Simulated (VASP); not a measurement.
# ZrAsRu (P-62m) in VASP: a series of runs

The runs below take ZrAsRu through single point, relaxation of cell and atoms, with PBEsol+D3(BJ), BLYP+D3(BJ).

Program: VASP 6.6.1. These are calculated values, not measurements. Logs are shortened: lines on timing, memory, paths and dates and some standing lists are left out, and cuts for length are marked.

## Step 1: The cell of the first run

The structure is hexagonal, space group P-62m (No. 189). Conventional cell: a = 6.492 Å, b = 6.492 Å, c = 3.848 Å, α = 90.00°, β = 90.00°, γ = 120.00°. Zr (site symmetry m2m) has 5 As at 2.71 to 2.74 Å and 6 Ru at 2.92 to 3.05 Å and 4 Zr at 3.37 Å within 3.6 Å. As (site symmetry -62m) has 6 Ru at 2.49 Å and 3 Zr at 2.71 Å within 3.3 Å. As (site symmetry -6) has 3 Ru at 2.51 Å and 6 Zr at 2.74 Å within 3.3 Å. Ru (site symmetry m2m) has 4 As at 2.49 to 2.51 Å and 2 Ru at 2.74 Å and 6 Zr at 2.92 to 3.05 Å within 3.3 Å.

## Step 2: Single point, PBEsol+D3(BJ)

File INCAR:

```
SYSTEM = ZrAsRu
PREC = Accurate
ENCUT = 520
EDIFF = 1E-7
ISMEAR = -1
SIGMA = 0.1
LREAL = .FALSE.
LASPH = .TRUE.
NELM = 100
ALGO = Normal
ISIF = 2
LWAVE = .FALSE.
LCHARG = .FALSE.
GGA = PS
IVDW = 12
NBANDS = 56
```

File KPOINTS:

```
regular mesh
0
G
  5 5 7
  0 0 0
```

File POSCAR:

```
ZrAsRu
1.0
    6.4920281848     -0.0000000028      0.0000000000
   -3.2460140899      5.6222613315      0.0000000000
    0.0000000000      0.0000000000      3.8481203722
Zr As Ru
3 3 3
Direct
    0.4179260057      0.4179260057      0.5000000000
    0.5820739943      0.0000000000      0.5000000000
    0.0000000000      0.5820739943      0.5000000000
    0.0000000000      0.0000000000      0.5000000000
    0.6666666667      0.3333333333      0.0000000000
    0.3333333333      0.6666666667      0.0000000000
    0.0000000000      0.2439441253      0.0000000000
    0.2439441253      0.0000000000      0.0000000000
    0.7560558747      0.7560558747      0.0000000000
```

Potentials or basis: VASP PAW PBE potentials, release 64 (Zr_sv, As, Ru_pv).

The run is started by

```sh
> cat potpaw_PBE.64/Zr_sv/POTCAR potpaw_PBE.64/As/POTCAR potpaw_PBE.64/Ru_pv/POTCAR > POTCAR
> mpirun -np 1 vasp_std > vasp.out
```

OUTCAR:

```text
SYSTEM = ZrAsRu
   PREC = Accurate
   ENCUT = 520
   EDIFF = 1E-7
   ISMEAR = -1
   LREAL = .FALSE.
   LASPH = .TRUE.
   NELM = 100
   ISIF = 2
   GGA = PS
   IVDW = 12
 IVDW          = 12

 ion  position               nearest neighbor table
   1  0.418  0.418  0.500-   4 2.71   6 2.74   6 2.74   5 2.74   5 2.74   9 2.92   9 2.92   8 3.05
                             8 3.05   7 3.05   7 3.05   2 3.37   2 3.37   3 3.37   3 3.37
   2  0.582  0.000  0.500-   4 2.71   5 2.74   5 2.74   6 2.74   6 2.74   8 2.92   8 2.92   9 3.05
                             9 3.05   7 3.05   7 3.05   1 3.37   1 3.37   3 3.37   3 3.37
   3  0.000  0.582  0.500-   4 2.71   6 2.74   6 2.74   5 2.74   5 2.74   7 2.92   7 2.92   9 3.05
                             9 3.05   8 3.05   8 3.05   1 3.37   2 3.37   1 3.37   2 3.37
   4  0.000  0.000  0.500-   7 2.49   7 2.49   8 2.49   8 2.49   9 2.49   9 2.49   3 2.71   2 2.71
                             1 2.71
   5  0.667  0.333  0.000-   7 2.51   8 2.51   9 2.51   2 2.74   2 2.74   3 2.74   3 2.74   1 2.74
                             1 2.74
   6  0.333  0.667  0.000-   8 2.51   7 2.51   9 2.51   3 2.74   3 2.74   2 2.74   2 2.74   1 2.74
                             1 2.74
   7  0.000  0.244  0.000-   4 2.49   4 2.49   5 2.51   6 2.51   8 2.74   9 2.74   3 2.92   3 2.92
                             1 3.05   1 3.05   2 3.05   2 3.05
   8  0.244  0.000  0.000-   4 2.49   4 2.49   6 2.51   5 2.51   7 2.74   9 2.74   2 2.92   2 2.92
                             1 3.05   1 3.05   3 3.05   3 3.05
   9  0.756  0.756  0.000-   4 2.49   4 2.49   5 2.51   6 2.51   7 2.74   8 2.74   1 2.92   1 2.92
                             2 3.05   2 3.05   3 3.05   3 3.05

  LATTYP: Found a hexagonal cell.
 ALAT       =     6.4920281848
 C/A-ratio  =     0.5927454815

  Lattice vectors:

 A1 = (   6.4920281848,  -0.0000000028,   0.0000000000)
 A2 = (  -3.2460140899,   5.6222613315,   0.0000000000)
 A3 = (   0.0000000000,   0.0000000000,   3.8481203722)

Analysis of symmetry for initial positions (statically):
=====================================================================
 Subroutine PRICEL returns:
 Original cell was already a primitive cell.

 Routine SETGRP: Setting up the symmetry group for a
 hexagonal supercell.

 Subroutine GETGRP returns: Found 12 space group operations
 (whereof 12 operations were pure point group operations)
 out of a pool of 24 trial point group operations.

The static configuration has the point symmetry D_3h.

Analysis of symmetry for dynamics (positions and initial velocities):
=====================================================================
 Subroutine PRICEL returns:
 Original cell was already a primitive cell.

 Routine SETGRP: Setting up the symmetry group for a
 hexagonal supercell.

 Subroutine GETGRP returns: Found 12 space group operations
 (whereof 12 operations were pure point group operations)
 out of a pool of 24 trial point group operations.

The dynamic configuration has the point symmetry D_3h.

 Subroutine INISYM returns: Found 12 space group operations
 (whereof 12 operations are pure point group operations),
 and found     1 'primitive' translations

----------------------------------------------------------------------------------------

                                     Primitive cell

  volume of cell :     140.4559

  direct lattice vectors                    reciprocal lattice vectors
     6.492028185 -0.000000003  0.000000000     0.154035068  0.088932188  0.000000000
    -3.246014090  5.622261331  0.000000000     0.000000000  0.177864375  0.000000000
     0.000000000  0.000000000  3.848120372     0.000000000  0.000000000  0.259867131

  length of vectors
     6.492028185  6.492028185  3.848120372     0.177864375  0.177864375  0.259867131

  position of ions in fractional coordinates (direct lattice)
     0.417926006  0.417926006  0.500000000
     0.582073994  0.000000000  0.500000000
     1.000000000  0.582073994  0.500000000
     0.000000000  0.000000000  0.500000000
     0.666666667  0.333333333  0.000000000
     0.333333333  0.666666667  0.000000000
     1.000000000  0.243944125  0.000000000
     0.243944125  0.000000000  0.000000000
     0.756055875  0.756055875  0.000000000

  ion indices of the primitive-cell ions
   primitive index   ion index
                 1           1
                 2           2
                 3           3
                 4           4
                 5           5
                 6           6
                 7           7
                 8           8
                 9           9

----------------------------------------------------------------------------------------

 KPOINTS: regular mesh

Automatic generation of k-mesh.
 Grid dimensions read from file:
 generate k-points for:    5    5    7

 Generating k-lattice:

  Cartesian coordinates                     Fractional coordinates (reciprocal lattice)
[... 61 lines left out ...]
   IALGO  =     38    algorithm
   IMIX   =      4    mixing-type and parameters
     AMIX     =   0.40;   BMIX     =  1.00
     AMIX_MAG =   1.60;   BMIX_MAG =  1.00
  volume/ion in A,a.u.               =      15.61       105.32
  Fermi-wavevector in a.u.,A,eV,Ry     =   1.426885  2.696423 27.701492  2.036002
  Thomas-Fermi vector in A             =   2.547114
   LORBIT       =      0    0 simple, 1 ext, 2 COOP (PROOUT), +10 PAW based schemes
   GGA     = PS    functional components
   LHFCALC =     F    Hartree Fock is set to
   AEXX    =    0.0000 exact exchange contribution
   IVDW    =    12    specifies the selected vdW correction
   LEPSILON=     F    determine dielectric tensor
   LRPA    =     F    only Hartree local field effects (RPA)
 non-spin polarized calculation
  energy-cutoff  :      520.00
  volume of cell :      140.46
 maximum number of plane-waves:      3812
   NGX = 25   NGY = 25   NGZ = 15

 number of electron      93.0000010 magnetization

 Free energy of the ion-electron system (eV)
  ---------------------------------------------------
  ext. energy  EPLUGINS =         0.00000000
  ---------------------------------------------------
  free energy    TOTEN  =       -81.27406512 eV

  energy without entropy =      -81.09676308  energy(sigma->0) =      -81.18541410

 E-fermi :  11.4169     XC(G=0): -12.7408

 val. band max:       11.4159769974   @ k =   0.0000   0.0000   0.1429
 cond. band min:      11.4200998878   @ k =   0.0000   0.0000   0.0000
 fundamental gap:      0.0041228905
 Fermi energy:        11.4169008257

 k-point     1 :       0.0000    0.0000    0.0000
  band No.  band energies     occupation
      1     -37.5300      2.00000
      2     -37.4891      2.00000
      3     -37.4891      2.00000
      4     -31.5218      2.00000
      5     -31.2925      2.00000
      6     -31.2925      2.00000
[... 48 lines left out ...]
     55      14.0660      0.00000
     56      14.0666      0.00000

 k-point     2 :       0.2000    0.0000    0.0000
  band No.  band energies     occupation
      1     -37.5267      2.00000
      2     -37.4926      2.00000
      3     -37.4890      2.00000
      4     -31.5210      2.00000
      5     -31.2932      2.00000
      6     -31.2932      2.00000
[... 48 lines left out ...]
     55      13.8536      0.00000
     56      14.1010      0.00000

 k-point     3 :       0.4000    0.0000    0.0000
  band No.  band energies     occupation
      1     -37.5189      2.00000
      2     -37.5006      2.00000
      3     -37.4889      2.00000
      4     -31.5196      2.00000
      5     -31.2942      2.00000
      6     -31.2942      2.00000
[... 936 lines left out ...]
 k-point    19 :       0.2000    0.2000    0.4286
  band No.  band energies     occupation
      1     -37.5157      2.00000
      2     -37.4924      2.00000
      3     -37.4829      2.00000
      4     -31.5195      2.00000
      5     -31.2941      2.00000
      6     -31.2924      2.00000
[... 48 lines left out ...]
     55      13.9292      0.00000
     56      14.7426      0.00000

 k-point    20 :       0.4000    0.2000    0.4286
  band No.  band energies     occupation
      1     -37.5083      2.00000
      2     -37.4996      2.00000
      3     -37.4831      2.00000
      4     -31.5190      2.00000
      5     -31.2937      2.00000
      6     -31.2921      2.00000
[... 48 lines left out ...]
     55      14.2765      0.00000
     56      14.2882      0.00000

------------------------ aborting loop because EDIFF is reached ----------------------------------------

 Edisp (eV)   -5.58678

 E8    (eV) :    -3.8702

  FORCE on cell =-STRESS in cart. coord.  units (eV):
  Direction    XX          YY          ZZ          XY          YZ          ZX
  --------------------------------------------------------------------------------------
  -------------------------------------------------------------------------------------
  Total       0.43001     0.43001     0.43973     0.00000    -0.00000     0.00000
  in kB       4.90511     4.90511     5.01595     0.00000    -0.00000     0.00000
  external pressure =        4.94 kB  Pullay stress =        0.00 kB

 VOLUME and BASIS-vectors are now :
 -----------------------------------------------------------------------------
  energy-cutoff  :      520.00
  volume of cell :      140.46
      direct lattice vectors                 reciprocal lattice vectors
     6.492028185 -0.000000003  0.000000000     0.154035068  0.088932188  0.000000000
    -3.246014090  5.622261331  0.000000000     0.000000000  0.177864375  0.000000000
     0.000000000  0.000000000  3.848120372     0.000000000  0.000000000  0.259867131

 POSITION                                       TOTAL-FORCE (eV/Angst)
 -----------------------------------------------------------------------------------
      1.35659      2.34969      1.92406        -0.000351     -0.000609     -0.000000
      3.77884     -0.00000      1.92406         0.000703     -0.000000      0.000000
     -1.88942      3.27257      1.92406        -0.000351      0.000609      0.000000
      0.00000      0.00000      1.92406         0.000000      0.000000      0.000000
      3.24601      1.87409      0.00000         0.000000      0.000000      0.000000
      0.00000      3.74817      0.00000         0.000000      0.000000      0.000000
     -0.79185      1.37152      0.00000         0.001240     -0.002148     -0.000000
      1.58369     -0.00000      0.00000        -0.002480      0.000000      0.000000
      2.45417      4.25074      0.00000         0.001240      0.002148      0.000000
 -----------------------------------------------------------------------------------
    total drift:                                0.000000      0.000000      0.000000

  FREE ENERGIE OF THE ION-ELECTRON SYSTEM (eV)
  ---------------------------------------------------
  free  energy   TOTEN  =       -86.8608472624 eV

  energy  without entropy=      -86.6835452180  energy(sigma->0) =      -86.77219624
```

Wall time 89 s (1 thread of Intel Xeon 6975P-C (Granite Rapids), shared host); peak memory 0.33 GiB.

What came out:

| Item | Value |
| --- | --- |
| Free energy | -86.8608 eV |
| Pressure | 0.5 GPa |
| Band gap on the k mesh | zero (an odd number of electrons rules out a gap without spin polarisation) |
| Dispersion energy per atom | -0.621 eV |

Forces in eV/Å, atoms in the order of the input:
```
Zr   0.000 -0.001  0.000
Zr   0.001  0.000  0.000
Zr   0.000  0.001  0.000
As   0.000  0.000  0.000
As   0.000  0.000  0.000
As   0.000  0.000  0.000
Ru   0.001 -0.002  0.000
Ru  -0.002  0.000  0.000
Ru   0.001  0.002  0.000
```

Caveat: the PAW data sets were made with another functional, which shifts forces and pressure a little.

## Step 3: Relaxation of cell and atoms, PBEsol+D3(BJ)

This run uses another cell than the first one, of 16.43 Å³/atom.

File INCAR:

```
  PREC = Accurate
  ENCUT = 600
  EDIFF = 1E-7
  ISMEAR = -1
  SIGMA = 0.1
  LREAL = False
  LASPH = True
  NELM = 100
  ALGO = Normal
  ISIF = 3
  LWAVE = False
  LCHARG = False
  GGA = PS
  IVDW = 12
  IBRION = 2
  NSW = 80
  EDIFFG = -0.01
```

File KPOINTS:

```
Automatic mesh
0
Gamma
  5 5 7
```

File POSCAR:

```
ZrAsRu
1.0
    6.6013858100      0.0000000000      0.0000000000
   -3.3006929000      5.7169678100      0.0000000000
    0.0000000000      0.0000000000      3.9189112800
Zr As Ru
3 3 3
Direct
    0.4180596396      0.4180596392      0.5000000000
    0.5819403593      0.0000000000      0.5000000000
   -0.0000000013      0.5819403590      0.5000000000
    0.0000000000      0.0000000000      0.5000000000
    0.6666666703      0.3333333304      0.0000000000
    0.3333333297      0.6666666696      0.0000000000
    0.0000000004      0.2437338999      0.0000000000
    0.2437339002      0.0000000000      0.0000000000
    0.7562660994      0.7562661001      0.0000000000
```

Potentials or basis: VASP PAW PBE potentials, release 64 (Zr_sv, As, Ru_pv).

The run is started by

```sh
> cat potpaw_PBE.64/Zr_sv/POTCAR potpaw_PBE.64/As/POTCAR potpaw_PBE.64/Ru_pv/POTCAR > POTCAR
> mpirun -np 1 vasp_std > vasp.out
```

Wall time 13 min (1 thread of Intel Xeon 6975P-C (Granite Rapids), shared host); peak memory 0.43 GiB.

The run converged. Its results:

```yaml
Free_energy: -86.8666 eV
Relaxed_volume: 15.64 Å³/atom
Relaxed_cell: a = 6.496 Å, b = 6.496 Å, c = 3.851 Å, α = 90.00°, β = 90.00°, γ = 120.00°
Space_group_after_relaxing_to_0.1_Å: P-62m (No. 189)
Energy_gained_by_relaxing: 25.5 meV/atom
Ionic_steps: 8
Pressure_after_relaxing: 0.0 GPa
Largest_force_after_relaxing: 0.009 eV/Å
Band_gap_on_the_k_mesh: zero (an odd number of electrons rules out a gap without spin polarisation)
Dispersion_energy_per_atom: -0.619 eV
```

Forces on the atoms (eV/Å):
```
Zr  -0.003 -0.005  0.000
Zr   0.006  0.000  0.000
Zr  -0.003  0.005  0.000
As   0.000  0.000  0.000
As   0.000  0.000  0.000
As   0.000  0.000  0.000
Ru   0.004 -0.008  0.000
Ru  -0.009  0.000  0.000
Ru   0.004  0.008  0.000
```

Step by step:
```tsv
step	energy change (eV)	largest force (eV/Å)	pressure (GPa)	volume (Å³)
1	0.0000	0.0534	-9.86	147.90
2	0.8594	0.3656	28.35	127.30
3	-0.2290	0.0431	-0.38	141.03
4	-0.2293	0.0465	-0.05	140.82
5	-0.2292	0.0489	0.17	140.68
6	-0.2293	0.0063	-0.31	140.97
7	-0.2294	0.0173	-0.10	140.85
8	-0.2295	0.0089	0.05	140.75
```

Final structure:
```cif
data_structure
_symmetry_space_group_name_H-M 'P 1'
_symmetry_Int_Tables_number 1
_cell_length_a 6.4959
_cell_length_b 6.4959
_cell_length_c 3.8514
_cell_angle_alpha 90.000
_cell_angle_beta 90.000
_cell_angle_gamma 120.000
_cell_volume 140.75
loop_
_atom_site_label
_atom_site_type_symbol
_atom_site_fract_x
_atom_site_fract_y
_atom_site_fract_z
_atom_site_occupancy
Zr1 Zr 0.41801 0.41801 0.50000 1
Zr2 Zr 0.58199 0.00000 0.50000 1
Zr3 Zr 0.00000 0.58199 0.50000 1
As1 As 0.00000 0.00000 0.50000 1
As2 As 0.66667 0.33333 0.00000 1
As3 As 0.33333 0.66667 0.00000 1
Ru1 Ru 0.00000 0.24396 0.00000 1
Ru2 Ru 0.24396 0.00000 0.00000 1
Ru3 Ru 0.75604 0.75604 0.00000 1
```

Levels at points of the mesh, in eV from the Fermi level:
```csv
k point,band 45,band 46,band 47,band 48,band 49,band 50
"(0.00, 0.00, 0.00)",-0.13,-0.13,0.00,0.45,0.84,0.84
```

Caveat: the PAW data sets were made with another functional, which shifts forces and pressure a little.

## Step 4: Single point, BLYP+D3(BJ)

This run uses another cell than the first one, of 16.12 Å³/atom.

File INCAR:

```
SYSTEM = ZrAsRu
  AGGAC = 1.0
  AGGAX = 1.0
  ALDAC = 0.0
  ALDAX = 1.0
  ALGO = Normal
  EDIFF = 1E-6
  ENCUT = 520
  GGA = B5
  ISIF = 2
  ISMEAR = -1
  IVDW = 12
  LASPH = .True.
  LCHARG = .False.
  LREAL = .False.
  LWAVE = .False.
  NBANDS = 56
  NELM = 100
  PREC = Accurate
  SIGMA = 0.1
  VDW_A1 = 0.4298
  VDW_A2 = 4.2359
  VDW_S6 = 1.0
  VDW_S8 = 2.6996
```

File KPOINTS:

```
k-points
0
Gamma
  5 5 7
  0 0 0
```

File POSCAR:

```
ZrAsRu
1.0
    6.5661860573     -0.0000000029      0.0000000000
   -3.2830930261      5.6864839330      0.0000000000
    0.0000000000      0.0000000000      3.8858579479
Zr As Ru
3 3 3
Direct
    0.4177347089      0.4177347089      0.5000000000
    0.5822652911      0.0000000000      0.5000000000
    0.0000000000      0.5822652911      0.5000000000
    0.0000000000      0.0000000000      0.5000000000
    0.6666666667      0.3333333333      0.0000000000
    0.3333333333      0.6666666667      0.0000000000
    0.0000000000      0.2454957360      0.0000000000
    0.2454957360      0.0000000000      0.0000000000
    0.7545042640      0.7545042640      0.0000000000
```

The run is started by

```sh
> cat potpaw_PBE.64/Zr_sv/POTCAR potpaw_PBE.64/As/POTCAR potpaw_PBE.64/Ru_pv/POTCAR > POTCAR
> mpirun -np 1 vasp_std > vasp.out
```

It took 1.9 min on 1 thread of Intel Xeon 6975P-C (Granite Rapids), shared host; peak memory 0.34 GiB.

It converged, with:

```yaml
Free_energy: -76.7427 eV
Pressure: 0.8 GPa
Largest_force: 0.004 eV/Å
Band_gap_on_the_k_mesh: zero (an odd number of electrons rules out a gap without spin polarisation)
Dispersion_energy_per_atom: -1.435 eV
```

Forces in eV/Å, atoms in the order of the input:
```
Zr   0.002  0.003  0.000
Zr  -0.004  0.000  0.000
Zr   0.002 -0.003  0.000
As   0.000  0.000  0.000
As   0.000  0.000  0.000
As   0.000  0.000  0.000
Ru  -0.001  0.002  0.000
Ru   0.002  0.000  0.000
Ru  -0.001 -0.002  0.000
```

Levels at points of the mesh, in eV from the Fermi level:
```tsv
k point	band 44	band 45	band 46	band 47	band 48	band 49	band 50	band 51
(0.00, 0.00, 0.00)	-0.59	-0.13	-0.13	-0.04	0.40	0.79	0.79	0.84
```

Caveat: the PAW data sets were made with another functional, which shifts forces and pressure a little.

## Step 5: The runs side by side

```tsv
task	level	cell	cutoff (eV)	gap on the mesh (eV)	pressure (GPa)
single point	PBEsol+D3(BJ)	a = 6.492, b = 6.492, c = 3.848 Å, angles 90.0, 90.0, 120.0°, 9 atoms	520	none	0.5
relaxation of cell and atoms	PBEsol+D3(BJ)	relaxed from a = 6.601, b = 6.601, c = 3.919 Å, angles 90.0, 90.0, 120.0°, 9 atoms	600	none	0.0
single point	BLYP+D3(BJ)	a = 6.566, b = 6.566, c = 3.886 Å, angles 90.0, 90.0, 120.0°, 9 atoms	520	none	0.8
```

Alike in all rows: potentials or basis VASP PAW PBE potentials, release 64 (Zr_sv, As, Ru_pv); no spin polarisation; k mesh 5 × 5 × 7; smearing fermi-dirac 0.1 eV.

Caveats: the PAW data sets were made with another functional, which shifts forces and pressure a little.

Absolute energies hang on the potentials; compare differences alone.
